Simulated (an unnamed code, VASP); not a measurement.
# Cross-check of Re (Rhenium) between VASP and the unnamed code

Aim: how closely do two programs agree when they are given the same cell, functional and k mesh? The structure shown is the end of the unnamed-code relaxation below.

Main program and level: unnamed code; plane waves, with VASP 6.6.1 beside it; PBEsol.

## Step 1: The starting structure

It takes space group P6_3/mmc (No. 194, hexagonal). The conventional cell has a = 2.713 Å, b = 2.713 Å, c = 4.382 Å, α = 90.00°, β = 90.00°, γ = 120.00°. Re has 12 Re at 2.69 to 2.71 Å nearest.

## Step 2: unnamed code: relaxation, PBEsol

The unnamed code runs on its PAW soft_1 files.

This run makes the geometry at which the two programs are then compared.

Contents of input.yaml:

```yaml
crystal:
  lattice:
    - [2.7134405455, 0.0, 0.0]
    - [-1.3567202728, 2.3499084441, 0.0]
    - [0.0, 0.0, 4.3817694045]
  atoms:
    - { symbol: Re, position: [0.3333333333, 0.6666666667, 0.25] }
    - { symbol: Re, position: [0.6666666667, 0.3333333333, 0.75] }
kpoints:
  mp_grid: { grid: [18, 18, 12] }
hamiltonian:
  xc: pbesol
  pseudopotentials: { kind: paw, paw: { folder: soft_1 }, xc_functional: pbe }
scf:
  occupations: { method: methfessel_paxton, width: 0.2 }
output:
  forces: true
  stress: true
  eigenvalues: true
relax:
  adjacent_minimum: "off"
  f_tol: 0.001
  max_steps: 60
  cell: { stress_tol: 0.01, fix: [volume] }
```

Command:

```sh
$ dft run input.yaml --threads 4 --pin off --max-ram 10240MiB --backend cpu --events-out ev --progress --plain --runs-dir out
```

Numbers of over 12 decimals in the logs are rounded to 6 here.

What it wrote:

```text
Engine: dft, x86_64-unknown-linux-gnu
Pseudopotentials: kind: paw
Pseudopotential: Re, paw, valence charge 15, recommended cutoff 420 eV (normal), soft_1/Re.paw
Functional definition: PBEsol
  exchange = pbesol_x
  correlation = pbesol_c
Crystal: 2 atoms, lattice volume = 27.940 Å³
Basis set: ecut = 420 eV, 549 PW (Γ), exchange–correlation on 40×40×60 points (8 copies of the dense FFT grid, shifted against one another)
Bands: 19, of which v1, the nominal top of the filled ones, is band 15 counted from 1 (14 counted from 0)
Symmetry: 24 space group operations
Space group: P63/mmc (ITA 194), of the structure as read, at distance tolerance 3.0e-5 Å
k-points: 259 of 3888
Non-local potential: Re, projectors of the file, l = 0: 3, l = 1: 2, l = 2: 2, l = 3: 1
PAW form: soft (Blöchl's): semilocal exchange-correlation on the pseudo side does not see the compensation charge
PAW frozen core: Re, regenerated for the run's functional, and the local potential with it (the file was generated under x = pbe(κ = 0.804, μ = 0.219515), c = pbe(β = 0.066725))
PAW one-centre angular grid: Re, 590 points (default); XC on 64 Gauss nodes
Initial density: superposition of atomic densities (chi_scale 0.1, normalization cell)
Initial wavefunctions: pseudopotential atomic-orbital guess
Functional: x = pbesol(κ = 0.804, μ = 0.123457), c = pbesol(β = 0.046)
SCF iter   1: F=—  HF=-21477.078142 eV  |F-HF|=—  |Δ(HF+E_count)|=         —  Δρ=6.20e-2  dr2=9.55e-1  ethr=3.10e-3  ⟨swp⟩=4.8  Hψ=19623  notcnv=0
preconditioner: auto → none  [metal: Δε(μ)=0.022 eV  Ē_g=6.791 eV  σ=0.200 eV  W_gap=0.09  n_scr=8 (ndim 8)  ℏωp=26.3 eV  f_vac=0.000  D(μ)=1.48/eV (n_scr^D=22)  sad-step TF]
SCF iter   2: F=—  HF=-21476.814950 eV  |F-HF|=—  |Δ(HF+E_count)|=   2.63e-1  S|Δr|=    0.00e0  Δρ=3.63e-2  dr2=3.15e-1  ethr=3.10e-3  ⟨swp⟩=2.0  Hψ=7888  notcnv=0  defer=5
SCF iter   3: F=—  HF=-21476.692331 eV  |F-HF|=—  |Δ(HF+E_count)|=   1.23e-1  S|Δr|=    0.00e0  Δρ=1.69e-3  dr2=2.87e-4  ethr=1.05e-3  ⟨swp⟩=3.0  Hψ=9577  notcnv=0  defer=5
SCF iter   4: F=—  HF=-21476.692607 eV  |F-HF|=—  |Δ(HF+E_count)|=   2.76e-4  S|Δr|=    0.00e0  Δρ=1.74e-4  dr2=8.94e-6  ethr=9.57e-7  ⟨swp⟩=2.1  Hψ=6967  notcnv=0  defer=5
SCF iter   5: F=—  HF=-21476.692606 eV  |F-HF|=—  |Δ(HF+E_count)|=   1.45e-6  S|Δr|=    0.00e0  Δρ=2.74e-5  dr2=1.38e-7  ethr=2.98e-8  ⟨swp⟩=2.0  Hψ=6661  notcnv=0  defer=5
SCF iter   6: F=-21476.692606 eV  HF=-21476.692606 eV  |F-HF|=2.94e-9  |Δ(HF+E_count)|=   7.89e-9  S|Δr|=    0.00e0  Δρ=5.12e-6  dr2=5.81e-9  ethr=3.33e-10  ⟨swp⟩=4.7  Hψ=17951  notcnv=0
SCF 1 converged in 6 iterations: F = -21476.692606 eV  dr2 = 5.81e-9
  greatest PAW one-centre occupation: 0.999 electrons in one spin orbital (limit 2), on the Re atom at site 1 (counted from 0), in its partial waves of l = 0
relax step   1: F+E_penalty+E_count = -21476.69260571 eV  Δ(F+E_penalty+E_count) = +0.000e0 eV  max|allowed force component| = 1.156e-16 eV/Å  Δτ_max = 0.0000 Å  P = +17.472 GPa  Ω = 27.940 Å³  fix = [volume]  reactions: volume +17.472 GPa  (6 SCF iters, dr2 threshold 1.00e-7 eV, accepted)
[...]
relax step   2: F+E_penalty+E_count = -21476.69260546 eV  Δ(F+E_penalty+E_count) = +2.490e-7 eV  max|allowed force component| = 4.626e-17 eV/Å  Δτ_max = 0.0000 Å  P = +17.471 GPa  Ω = 27.940 Å³  energy of the carried Pulay correction = -1.465e-8 eV  fix = [volume]  (3 SCF iters, dr2 threshold 7.62e-9 eV, rejected (line search))
[...]
relax step   3: F+E_penalty+E_count = -21476.69260646 eV  Δ(F+E_penalty+E_count) = -7.517e-7 eV  max|allowed force component| = 8.789e-17 eV/Å  Δτ_max = 0.0000 Å  P = +17.471 GPa  Ω = 27.940 Å³  energy of the carried Pulay correction = -6.781e-9 eV  fix = [volume]  reactions: volume +17.471 GPa  (4 SCF iters, accepted)
[...]
relax step   4: F+E_penalty+E_count = -21476.69260475 eV  Δ(F+E_penalty+E_count) = +1.710e-6 eV  max|allowed force component| = 8.789e-17 eV/Å  Δτ_max = 0.0000 Å  P = +17.471 GPa  Ω = 27.940 Å³  fix = [volume]  reactions: volume +17.471 GPa  stress off target by 4.77e-4 GPa on what of the cell is left free  SCF on the basis re-selected at this cell (its energy is not comparable with the rows above)  (4 SCF iters)
basis re-selected at this cell: Δ(F+E_penalty+E_count) = +1.710e-6 eV, ΔP = +0.000 GPa vs the last step (what re-selecting the basis moved, of the pressure what is left beyond the Pulay correction that the steps carried, after the strain that the cell walked since its last selection, with what the two solves' SCF thresholds leave and, on support functions, any second-order correction that the steps lacked; it is no m [...]
SCF converged after 4 iterations
Stability not checked: this state was not tested for a lower state beside it, because cold or Methfessel-Paxton smearing, or corrected tetrahedra, fill the levels in a way that the test cannot read (fill_not_monotonic; see scf.lower_state_search)
Free energy (F): -21476.692605 eV
Harris-Foulkes:  -21476.692605 eV  (|F-HF|=1.46e-11)
Internal energy: -21476.693629 eV  (E = F + TS)
E sigma→0 (E₀):  -21476.692861 eV
Entropy (-TS):   0.001024 eV (0.512 meV/atom)
Fermi energy:    25.328113 eV
--- Per-component energies (eV) ---
  E_band       = -104.323899
  E_kinetic    = 1052.997350
  E_local      = -1462.430961  (includes V_loc(G=0)·N_el)
  E_nonlocal   = 165.607542
  E_hartree    = 515.539180
  E_xc         = -710.978003
  E_vxc        = -583.246919  (∫ρ·V_xc dr)
  E_paw        = -17152.663353  (= ΣΔE_a)
  E_vpaw       = -308.329402  (= ΣTr[D̂ρ^β])
  E_aug_tail   = 0.000110  (compensation charges beyond the density's cutoff)
  E_ewald      = -3885.232148
  E_core_change = 0.466653  (= ΣΔE_core)
  E_smearing   = 0.001024  (= −TS)
  E_closure    = 0.000000  (closes the sum)
  Σ components = -21476.692605   (vs F -21476.692605, Δ=0.00e0)
--- Forces (eV/Å), atoms counted from 1 ---
  atom   1  Re     0.00000000     0.00000000     0.00000000
  atom   2  Re    -0.00000000    -0.00000000     0.00000000
  max |Σ_I F_I| component: 1.85e-17 eV/Å
--- Stress (GPa, compression-positive) ---
       17.471251       0.000000       0.000000
        0.000000      17.471251       0.000000
        0.000000       0.000000      17.471967
  P = ⅓ Tr σ = 17.4715 GPa (174.715 kbar)
--- Band table (eV; the first three rows and the last of 259) ---
  k-point 0: bands = [... 11 lower, 23.6140, 23.6216, 24.5267, 24.5267, 25.5298, 25.5298, 26.0944, 28.9559]
  k-point 1: bands = [... 11 lower, 23.5669, 23.5673, 24.4683, 24.4683, 25.6604, 25.6604, 25.8378, 28.9713]
  k-point 2: bands = [... 11 lower, 23.4666, 23.4666, 24.3101, 24.3101, 25.1839, 26.0060, 26.0060, 28.9922]
  k-point 258: bands = [... 11 lower, 21.3574, 23.1107, 23.1107, 25.3788, 25.3788, 28.9482, 28.9482, 35.5036]
--- Relaxed structure (3 steps of the walk, 2 accepted, 1 SCFs on fresh bases) ---
  F+E_penalty+E_count = -21476.69260475 eV   max|allowed force component| = 8.789e-17 eV/Å   (the final SCF, on the basis selected at the relaxed cell)
  cell:  # Å, volume = 27.9396 Å³
    - [2.713301, 2.8866009220292023e-11, 0.0]
    - [-1.356651, 2.349788, 0.0]
    - [0.0, 0.0, 4.382219]
  atoms:
    - { symbol: Re, position: [0.333333, 0.666667, 0.250000] }
    - { symbol: Re, position: [0.666667, 0.333333, 0.750000] }
```

The job ended after 9.4 s (4 threads of Intel Xeon at 2.70GHz, shared host; peak memory 0.46 GiB).

## Step 3: VASP: single point, PBEsol, pair 1

The same cell, functional, mesh and smearing now go to VASP, with its own data sets.

Lines of VASP's logs that name or quote its potential files are left out.

Contents of INCAR:

```
SYSTEM = Re
PREC = Accurate
ENCUT = 600
EDIFF = 1E-06
NELM = 120
ISMEAR = 1
SIGMA = 0.2
LREAL = .FALSE.
ALGO = Normal
GGA = PS
NBANDS = 13
LASPH = .TRUE.
LORBIT = 11
LWAVE = .FALSE.
LCHARG = .FALSE.
ISIF = 2
GGA_COMPAT = .FALSE.
KPAR = 2
```

Contents of POSCAR:

```
Re
1.0
    2.7133013348      0.0000000000      0.0000000000
   -1.3566506674      2.3497878840      0.0000000000
    0.0000000000      0.0000000000      4.3822190450
Re
2
Direct
    0.3333333333      0.6666666667      0.2500000000
    0.6666666667      0.3333333333      0.7500000000
```

Contents of KPOINTS:

```
Automatic mesh
0
Gamma
18 18 12
0 0 0
```

PAW data sets: Re (PBE family, release 64).

Command:

```sh
$ mpirun -np 2 vasp_std
```

What it wrote:

```text
[banner, memory and clock lines left out]
running    2 mpi-ranks, on    1 nodes
 distrk:  each k-point on    1 cores,    2 groups
 distr:  one band on    1 cores,    1 groups

 POSCAR found type information on POSCAR Re
 POSCAR found :  1 types and       2 ions
|                                                                             |
|               ----> ADVICE to this user running VASP <----                  |
|                                                                             |
|     You enforced a specific xc type in the INCAR file but a different       |
|     [... a line on the potential file left out ...]
|     I HOPE YOU KNOW WHAT YOU ARE DOING!                                     |
|                                                                             |

 LDA part: xc-table for (Slater+PW92), standard interpolation
 POSCAR, INCAR and KPOINTS ok, starting setup
 FFT: planning ... GRIDC
 FFT: planning ... GRID_SOFT
 FFT: planning ... GRID
 WAVECAR not read
 entering main loop
       N       E                     dE             d eps       ncg     rms          rms(c)
DAV:   1     0.321920337419E+02    0.32192E+02   -0.74003E+03 12650   0.147E+03
DAV:   2    -0.252453664814E+02   -0.57437E+02   -0.48522E+02 11244   0.345E+02
DAV:   3    -0.280552661901E+02   -0.28099E+01   -0.25639E+01 11583   0.102E+02
DAV:   4    -0.280988282509E+02   -0.43562E-01   -0.43034E-01 10619   0.667E+00
DAV:   5    -0.280994135509E+02   -0.58530E-03   -0.58496E-03 11416   0.107E+00    0.490E+01
DAV:   6    -0.270576319089E+02    0.10418E+01   -0.79582E-01 11748   0.250E+01    0.215E+01
DAV:   7    -0.266856874245E+02    0.37194E+00   -0.61258E-01 11885   0.213E+01    0.413E-01
DAV:   8    -0.266752750054E+02    0.10412E-01   -0.69912E-03 10353   0.682E-01    0.143E-01
DAV:   9    -0.266742726106E+02    0.10024E-02   -0.48814E-04 11833   0.233E-01    0.506E-02
DAV:  10    -0.266742762387E+02   -0.36282E-05   -0.68431E-05 11135   0.117E-01    0.161E-02
DAV:  11    -0.266742766077E+02   -0.36898E-06   -0.18282E-07  6823   0.177E-02
   1 F= -.26674277E+02 E0= -.26674566E+02  d E =0.868253E-03
```

Parts of OUTCAR (step 3):

```text
ion  position               nearest neighbor table
   1  0.333  0.667  0.250-   2 2.69   2 2.69   2 2.69   2 2.69   2 2.69   2 2.69
   2  0.667  0.333  0.750-   1 2.69   1 2.69   1 2.69   1 2.69   1 2.69   1 2.69

  LATTYP: Found a hexagonal cell.
 ALAT       =     2.7133013348
 C/A-ratio  =     1.6150874909

 Subroutine GETGRP returns: Found 24 space group operations
 (whereof 12 operations were pure point group operations)

The static configuration has the point symmetry D_3d.
 The point group associated with its full space group is D_6h.

 Found    259 irreducible k-points:

   k-points           NKPTS =    259   k-points in BZ     NKDIM =    259   number of bands    NBANDS=     13

   dimension x,y,z NGX =    24 NGY =   24 NGZ =   36
   dimension x,y,z NGXF=    48 NGYF=   48 NGZF=   72

   ENCUT  =  600.0 eV  44.10 Ry    6.64 a.u.   5.42  5.42  8.75*2*pi/ulx,y,z

   NELECT =      14.0000    total number of electrons

 k-points in reciprocal lattice and weights: Automatic mesh
   0.00000000  0.00000000  0.00000000       0.000
   0.05555556 -0.00000000  0.00000000       0.002
   0.11111111 -0.00000000  0.00000000       0.002
   0.16666667 -0.00000000  0.00000000       0.002
   0.22222222  0.00000000  0.00000000       0.002
   0.27777778  0.00000000  0.00000000       0.002
   0.33333333 -0.00000000  0.00000000       0.002
   0.38888889 -0.00000000  0.00000000       0.002
   0.44444444  0.00000000  0.00000000       0.002
[...]
0.33333333  0.27777778  0.50000000       0.003
   0.33333333  0.33333333  0.50000000       0.001

 average (electrostatic) potential at core
       1 -38.2037       2 -38.2037

 E-fermi :   8.3613

 k-point     1 :       0.0000    0.0000    0.0000
  band No.  band energies     occupation
    ...
      3       6.6433      2.00000
      4       6.6433      2.00000
      5       6.6501      2.00000
      6       7.5565      2.00000
      7       7.5565      2.00000
      8       8.5618     -0.05081
      9       8.5618     -0.05081
     10       9.1072     -0.00000
     11      11.9899     -0.00000
     12      11.9899     -0.00000
    ...

 k-point     2 :       0.0556   -0.0000    0.0000
  band No.  band energies     occupation
    ...
      4       6.7683      2.00000
      5       6.9964      2.00000
      6       7.4564      2.00000
      7       7.6750      2.00001
      8       8.2998      1.49394
      9       8.4528      0.30859
     10       8.7366     -0.02335
     11      12.0666     -0.00000
     12      12.6239      0.00000
     13      19.0819      0.00000

 k-point     3 :       0.1111   -0.0000    0.0000
  band No.  band energies     occupation
    ...
      5       7.1389      2.00000
      6       7.3347      2.00000
      7       7.4373      2.00000
      8       8.0255      2.03894
      9       8.1671      2.04367
     10       8.4437      0.36378
     11      12.2575     -0.00000
     12      13.9000      0.00000
     13      19.0518      0.00000

  Total        3.1530467      3.1530467      3.1308889      0.0000000      0.0000000      0.0000000
  in kB      180.8090695    180.8090695    179.5384471      0.0000000      0.0000000      0.0000000
  external PRESSURE =     180.3855287 kB  Pullay stress =       0.0000000 kB

  energy-cutoff  :      600.00
  volume of cell :       27.94
      direct lattice vectors                 reciprocal lattice vectors
     2.713301335  0.000000000  0.000000000     0.368554715  0.212785164  0.000000000
    -1.356650667  2.349787884  0.000000000     0.000000000  0.425570328  0.000000000
     0.000000000  0.000000000  4.382219045     0.000000000  0.000000000  0.228194892

 POSITION                                       TOTAL-FORCE (eV/Angst)
 -----------------------------------------------------------------------------------
     -0.00000      1.56653      1.09555        -0.000000      0.000000      0.000000
      1.35665      0.78326      3.28666         0.000000     -0.000000      0.000000
 -----------------------------------------------------------------------------------
    total drift:                               -0.000000      0.000000     -0.000000

  FREE ENERGIE OF THE ION-ELECTRON SYSTEM (eV)
  ---------------------------------------------------
  free  energy   TOTEN  =       -26.6742766077 eV

  energy  without entropy=      -26.6751448609  energy(sigma->0) =      -26.67456603

 total charge
# of ion       s       p       d       tot
------------------------------------------
    1        0.654   0.727   4.982   6.363
    2        0.654   0.727   4.982   6.363
--------------------------------------------------
tot          1.308   1.454   9.964  12.726

[... 3 further parts left out ...]
```

The data set Re keeps the semicore shell frozen, which is cheaper and a little less accurate.

## Step 4: Differences

Known differences besides the potentials themselves: the data sets hold 30 valence electrons in the unnamed code (on its PAW soft_1 files) and 14 in VASP; the cutoff is 420 eV in the unnamed code and 600 eV in VASP; the unnamed code makes its cores anew for this functional, VASP keeps those of its PBE data sets; the unnamed code's pressure holds a Pulay correction, VASP's none. Total energies have different zeros and are not compared.

The two programs side by side:

| quantity | unnamed code | VASP | difference |
| --- | --- | --- | --- |
| pressure (GPa) | 17.47 | 18.04 | -0.57 |

## Step 5: unnamed code: relaxation, PBEsol

This run makes the geometry at which the two programs are then compared. The cell compared in this pair holds 28.52 Å³, against 27.94 Å³ for the pair before.

The structure compared here is the end of the unnamed-code relaxation.

input.yaml, as its differences from that of step 2:

```diff
@@ -2,5 +2,5 @@
   lattice:
-    - [2.7134405455, 0.0, 0.0]
-    - [-1.3567202728, 2.3499084441, 0.0]
-    - [0.0, 0.0, 4.3817694045]
+    - [2.7322914636, 0.0, 0.0]
+    - [-1.3661457318, 2.366233818, 0.0]
+    - [0.0, 0.0, 4.4115472082]
   atoms:
```

Command:

```sh
$ dft run input.yaml --threads 4 --pin off --max-ram 10240MiB --backend cpu --events-out ev --progress --plain --runs-dir out
```

What it wrote:

```text
[...]
Crystal: 2 atoms, lattice volume = 28.522 Å³
Basis set: ecut = 420 eV, 573 PW (Γ), exchange–correlation on 40×40×60 points (8 copies of the dense FFT grid, shifted against one another)
Bands: 19, of which v1, the nominal top of the filled ones, is band 15 counted from 1 (14 counted from 0)
Symmetry: 24 space group operations
[...]
k-points: 259 of 3888
[...]
k-point 258: bands = [... 11 lower, 20.8612, 22.5465, 22.5465, 24.7930, 24.7930, 28.2544, 28.2544, 34.6588]
--- Relaxed structure (3 steps of the walk, 2 accepted, 1 SCFs on fresh bases) ---
[...]
cell:  # Å, volume = 28.5217 Å³
    - [2.732155, 0.0, 0.0]
    - [-1.366077, 2.366115, 0.0]
    - [0.0, 0.0, 4.411989]
  atoms:
    - { symbol: Re, position: [0.333333, 0.666667, 0.25] }
    - { symbol: Re, position: [0.666667, 0.333333, 0.750000] }
[key lines of the parts left out:]
SCF converged after 4 iterations
Free energy (F): -21476.739048 eV
Fermi energy:    24.730084 eV
P = ⅓ Tr σ = 8.2602 GPa (82.602 kbar)
```

Wall time 9.3 s (4 threads of Intel Xeon at 2.70GHz, shared host); peak memory 0.46 GiB.

## Step 6: VASP: single point, PBEsol, pair 2

The same cell, functional, mesh and smearing now go to VASP, with its own data sets.

INCAR is that of step 3.

Contents of POSCAR:

```
Re
1.0
    2.7321545199      0.0000000000      0.0000000000
   -1.3660772600      2.3661152213      0.0000000000
    0.0000000000      0.0000000000      4.4119894588
Re
2
Direct
    0.3333333333      0.6666666667      0.2500000000
    0.6666666667      0.3333333333      0.7500000000
```

KPOINTS is that of step 3.

Command:

```sh
$ mpirun -np 2 vasp_std
```

What it wrote:

```text
[banner, memory and clock lines left out]
running    2 mpi-ranks, on    1 nodes
[...]
[... a notice as in an earlier step ...]

 LDA part: xc-table for (Slater+PW92), standard interpolation
 POSCAR, INCAR and KPOINTS ok, starting setup
[...]
entering main loop
       N       E                     dE             d eps       ncg     rms          rms(c)
DAV:   1     0.318173406495E+02    0.31817E+02   -0.73359E+03 12610   0.147E+03
DAV:   2    -0.250821994271E+02   -0.56900E+02   -0.47772E+02 11253   0.333E+02
DAV:   3    -0.281371576232E+02   -0.30550E+01   -0.27236E+01 11577   0.106E+02
DAV:   4    -0.281880052191E+02   -0.50848E-01   -0.49590E-01 10542   0.722E+00
[...]
DAV:   9    -0.267224257962E+02    0.10332E-02   -0.51889E-04 11936   0.240E-01    0.480E-02
DAV:  10    -0.267224304065E+02   -0.46102E-05   -0.60756E-05 11154   0.104E-01    0.141E-02
DAV:  11    -0.267224309978E+02   -0.59131E-06   -0.16672E-07  6794   0.157E-02
   1 F= -.26722431E+02 E0= -.26722668E+02  d E =0.712469E-03
```

(Continued in part 2 of 2.)

[Lines on the potential files, build, host, timing and source positions are cut from VASP's logs without a mark.]

[Logs are printed without paths, hosts, clocks, repeated set-up lines and the standing remarks that a program may print on its own settings, such as how far it seeks lower states.]

[Hosts, paths, dates, database ids (printed as entryN), source tags and the programs' standing remarks are cut or masked in the printed files.]

[VASP runs that did not converge can be left out without a line of their own.]
